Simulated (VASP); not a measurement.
# Li (Im-3m) in VASP: further runs, part 2 of 2

VASP 6.6.1.

## Step 3: Single point, PBEsol

This run uses another cell than the first one, of 20.19 Å³/atom.

INCAR reads:

```
SYSTEM = Li
PREC = Accurate ; ENCUT = 520
EDIFF = 1E-6 ; ISMEAR = 0
SIGMA = 0.1 ; LREAL = .False.
LASPH = .True. ; NELM = 100
ALGO = Normal ; ISIF = 2
LWAVE = .False. ; LCHARG = .False.
GGA = PS ; NBANDS = 8
```

KPOINTS reads:

```
Automatic mesh
0
Gamma
  16 16 16
  0 0 0
```

POSCAR reads:

```
Li
1.0
   -1.7154438369      1.7154438369      1.7154438369
    1.7154438369     -1.7154438369      1.7154438369
    1.7154438369      1.7154438369     -1.7154438369
Li
1
Direct
    0.0000000000      0.0000000000      0.0000000000
```

Potentials or basis: VASP PAW PBE potentials, release 64 (Li_sv).

The run is started by

```console
cat potpaw_PBE.64/Li_sv/POTCAR > POTCAR
mpirun -np 1 vasp_std > vasp.out
```

Run time: 6.1 s. Hardware: 1 thread of Intel Xeon 6975P-C (Granite Rapids), shared host; peak memory 0.13 GiB.

Results (log left out):

```yaml
Free_energy: -1.9671 eV
Band_gap_on_the_k_mesh: zero (an odd number of electrons rules out a gap without spin polarisation)
```

Levels at points of the mesh, in eV from the Fermi level:
| k point | band 1 | band 2 | band 3 | band 4 | band 5 | band 6 |
| --- | --- | --- | --- | --- | --- | --- |
| (0.00, 0.00, 0.00) | -45.90 | -3.55 | 14.68 | 14.68 | 14.68 | 19.41 |
| (0.50, 0.00, 0.00) | -45.88 | 0.25 | 3.29 | 10.41 | 11.89 | 13.66 |
| (0.50, 0.50, 0.50) | -45.86 | 5.54 | 5.54 | 5.54 | 7.79 | 7.79 |

Caveat: the cutoff is under 1.25 times the usual one of these potentials, so pressure, stress and relaxed cells hold a basis-set (Pulay) error; the PAW data sets were made with another functional, which shifts forces and pressure a little.

## Step 4: Single point, PBEsol

This run uses another cell than the first one, of 20.19 Å³/atom.

INCAR reads:

```
SYSTEM = Li
PREC = Accurate ; ENCUT = 520
EDIFF = 1E-7 ; ISMEAR = 0
SIGMA = 0.1 ; LREAL = .False.
LASPH = .True. ; NELM = 60
ALGO = Normal ; ISIF = 2
LWAVE = .False. ; LCHARG = .False.
GGA = PS ; NBANDS = 8
```

KPOINTS reads:

```
Automatic mesh
0
Gamma
  18 18 18
  0 0 0
```

POSCAR is that of step 3.

Potentials or basis: VASP PAW PBE potentials, release 64 (Li_sv).

The run is started by

```console
cat potpaw_PBE.64/Li_sv/POTCAR > POTCAR
mpirun -np 1 vasp_std > vasp.out
```

OUTCAR:

```text
SYSTEM = Li
   PREC = Accurate
   ENCUT = 520
   EDIFF = 1E-7
   ISMEAR = 0
   LREAL = .False.
   LASPH = .True.
   NELM = 60
   ISIF = 2
   GGA = PS

 ion  position               nearest neighbor table
   1  0.000  0.000  0.000-

  LATTYP: Found a body centered cubic cell.
 ALAT       =     3.4308876738

  Lattice vectors:

 A1 = (  -1.7154438369,   1.7154438369,   1.7154438369)
 A2 = (   1.7154438369,  -1.7154438369,   1.7154438369)
 A3 = (   1.7154438369,   1.7154438369,  -1.7154438369)

Analysis of symmetry for initial positions (statically):
=====================================================================
 Subroutine PRICEL returns:
 Original cell was already a primitive cell.

 Routine SETGRP: Setting up the symmetry group for a
 body centered cubic supercell.

 Subroutine GETGRP returns: Found 48 space group operations
 (whereof 48 operations were pure point group operations)
 out of a pool of 48 trial point group operations.

The static configuration has the point symmetry O_h .

Analysis of symmetry for dynamics (positions and initial velocities):
=====================================================================
 Subroutine PRICEL returns:
 Original cell was already a primitive cell.

 Routine SETGRP: Setting up the symmetry group for a
 body centered cubic supercell.

 Subroutine GETGRP returns: Found 48 space group operations
 (whereof 48 operations were pure point group operations)
 out of a pool of 48 trial point group operations.

The dynamic configuration has the point symmetry O_h .

 Subroutine INISYM returns: Found 48 space group operations
 (whereof 48 operations are pure point group operations),
 and found     1 'primitive' translations

----------------------------------------------------------------------------------------

[... 109 lines left out ...]
     AMIX     =   0.40;   BMIX     =  1.00
     AMIX_MAG =   1.60;   BMIX_MAG =  1.00
  volume/ion in A,a.u.               =      20.19       136.27
  Fermi-wavevector in a.u.,A,eV,Ry     =   0.867066  1.638517 10.228903  0.751803
  Thomas-Fermi vector in A             =   1.985546
   LORBIT       =      0    0 simple, 1 ext, 2 COOP (PROOUT), +10 PAW based schemes
   GGA     = PS    functional components
   LHFCALC =     F    Hartree Fock is set to
   AEXX    =    0.0000 exact exchange contribution
   IVDW    =     0    specifies the selected vdW correction
   LEPSILON=     F    determine dielectric tensor
   LRPA    =     F    only Hartree local field effects (RPA)
 non-spin polarized calculation
 Gauss-broadening in eV      SIGMA  =   0.10
  energy-cutoff  :      520.00
  volume of cell :       20.19
 maximum number of plane-waves:       559
 NGX is ok and might be reduce to    24
   NGX = 11   NGY = 11   NGZ = 11

 number of electron       3.0000001 magnetization

 Free energy of the ion-electron system (eV)
  ---------------------------------------------------
  ext. energy  EPLUGINS =         0.00000000
  ---------------------------------------------------
  free energy    TOTEN  =        -1.96731693 eV

  energy without entropy =       -1.96478734  energy(sigma->0) =       -1.96605214

 E-fermi :   0.6448     XC(G=0):  -7.0270

 val. band max:        0.6169448724   @ k =   0.2778   0.2222  -0.0000
 cond. band min:       0.6690860218   @ k =   0.3333   0.1667   0.0000
 fundamental gap:      0.0521411494
 Fermi energy:         0.6448144133

 k-point     1 :       0.0000    0.0000    0.0000
  band No.  band energies     occupation
      1     -45.2687      2.00000
      2      -2.9222      2.00000
      3      15.3075      0.00000
      4      15.3075      0.00000
      5      15.3075      0.00000
      6      20.0422      0.00000
      7      20.0422      0.00000
      8      20.0422      0.00000
[... 243 lines left out ...]
 k-point    24 :       0.3889    0.1111    0.0000
  band No.  band energies     occupation
      1     -45.2477      2.00000
      2       0.7566      0.11401
      3       4.4426      0.00000
      4       9.8756      0.00000
      5      11.6362      0.00000
      6      16.4831      0.00000
      7      18.2930      0.00000
      8      22.7244      0.00000

 [... further k-points ...]

------------------------ aborting loop because EDIFF is reached ----------------------------------------

  FORCE on cell =-STRESS in cart. coord.  units (eV):
  Direction    XX          YY          ZZ          XY          YZ          ZX
  --------------------------------------------------------------------------------------
  -------------------------------------------------------------------------------------
  Total       -0.0083569     -0.0083569     -0.0083569     -0.0000000      0.0000000      0.0000000
  in kB       -0.6630819     -0.6630819     -0.6630819     -0.0000000      0.0000000      0.0000000
  external PRESSURE =      -0.6630819 kB  Pullay stress =       0.0000000 kB

 VOLUME and BASIS-vectors are now :
 -----------------------------------------------------------------------------
  energy-cutoff  :      520.00
  volume of cell :       20.19
      direct lattice vectors                 reciprocal lattice vectors
    -1.715443837  1.715443837  1.715443837     0.000000000  0.291469758  0.291469758
     1.715443837 -1.715443837  1.715443837     0.291469758  0.000000000  0.291469758
     1.715443837  1.715443837 -1.715443837     0.291469758  0.291469758  0.000000000

 POSITION                                       TOTAL-FORCE (eV/Angst)
 -----------------------------------------------------------------------------------
      0.00000      0.00000      0.00000         0.000000      0.000000      0.000000
 -----------------------------------------------------------------------------------
    total drift:                               -0.000000      0.000000      0.000000

  FREE ENERGIE OF THE ION-ELECTRON SYSTEM (eV)
  ---------------------------------------------------
  free  energy   TOTEN  =        -1.9673169347 eV

  energy  without entropy=       -1.9647873444  energy(sigma->0) =       -1.96605214
```

OSZICAR:

```text
N       E                     dE             d eps       ncg     rms          rms(c)
DAV:   1    -0.184923963351E+00   -0.18492E+00   -0.69777E+02  3128   0.254E+02
DAV:   2    -0.194363752843E+01   -0.17587E+01   -0.17020E+01  4552   0.348E+01
DAV:   3    -0.196937521811E+01   -0.25738E-01   -0.25737E-01  3552   0.310E+00
DAV:   4    -0.196964538329E+01   -0.27017E-03   -0.27016E-03  4672   0.281E-01
DAV:   5    -0.196964633691E+01   -0.95362E-06   -0.95362E-06  3664   0.127E-02    0.335E-01
DAV:   6    -0.196800014753E+01    0.16462E-02   -0.64286E-04  4536   0.110E-01    0.186E-01
DAV:   7    -0.196730504316E+01    0.69510E-03   -0.14702E-03  4160   0.178E-01    0.296E-02
DAV:   8    -0.196731907083E+01   -0.14028E-04   -0.14920E-04  3552   0.667E-02    0.259E-03
DAV:   9    -0.196731767547E+01    0.13954E-05   -0.25133E-06  4184   0.971E-03    0.708E-04
DAV:  10    -0.196731704192E+01    0.63355E-06   -0.12196E-07  3712   0.160E-03    0.109E-04
DAV:  11    -0.196731693809E+01    0.10383E-06   -0.36618E-09  1768   0.495E-04    0.464E-05
DAV:  12    -0.196731693475E+01    0.33481E-08   -0.34091E-10  1712   0.172E-04
   1 F= -.19673169E+01 E0= -.19660521E+01  d E =-.252959E-02
```

Run time: 8 s. Hardware: 1 thread of Intel Xeon 6975P-C (Granite Rapids), shared host; peak memory 0.14 GiB.

Results:

```yaml
Free_energy: -1.9673 eV
Band_gap_on_the_k_mesh: zero (an odd number of electrons rules out a gap without spin polarisation)
```

Levels at points of the mesh, in eV from the Fermi level:
| k point | band 1 | band 2 | band 3 | band 4 | band 5 |
| --- | --- | --- | --- | --- | --- |
| (0.00, 0.00, 0.00) | -45.91 | -3.57 | 14.66 | 14.66 | 14.66 |
| (0.50, 0.00, 0.00) | -45.89 | 0.24 | 3.27 | 10.40 | 11.87 |
| (0.50, 0.50, 0.50) | -45.88 | 5.53 | 5.53 | 5.53 | 7.77 |

Caveat: the cutoff is under 1.25 times the usual one of these potentials, so pressure, stress and relaxed cells hold a basis-set (Pulay) error; the PAW data sets were made with another functional, which shifts forces and pressure a little.

## Step 5: Overview

```tsv
cell	k mesh	gap on the mesh (eV)
a = 3.311 Å, angles 109.5°, 1 atom	6 × 6 × 6	none
a = 2.971 Å, angles 109.5°, 1 atom	16 × 16 × 16	none
a = 2.971 Å, angles 109.5°, 1 atom	18 × 18 × 18	none
```

Alike in all rows: task single point; level PBEsol; potentials or basis VASP PAW PBE potentials, release 64 (Li_sv); no spin polarisation; cutoff (eV) 520; smearing gaussian 0.1 eV.

Caveats: some runs use coarse meshes; the cutoff is under 1.25 times the usual one of these potentials, so pressure, stress and relaxed cells hold a basis-set (Pulay) error; the PAW data sets were made with another functional, which shifts forces and pressure a little.

Total energies depend on the potentials used, so only differences within one code and one set of settings carry meaning.
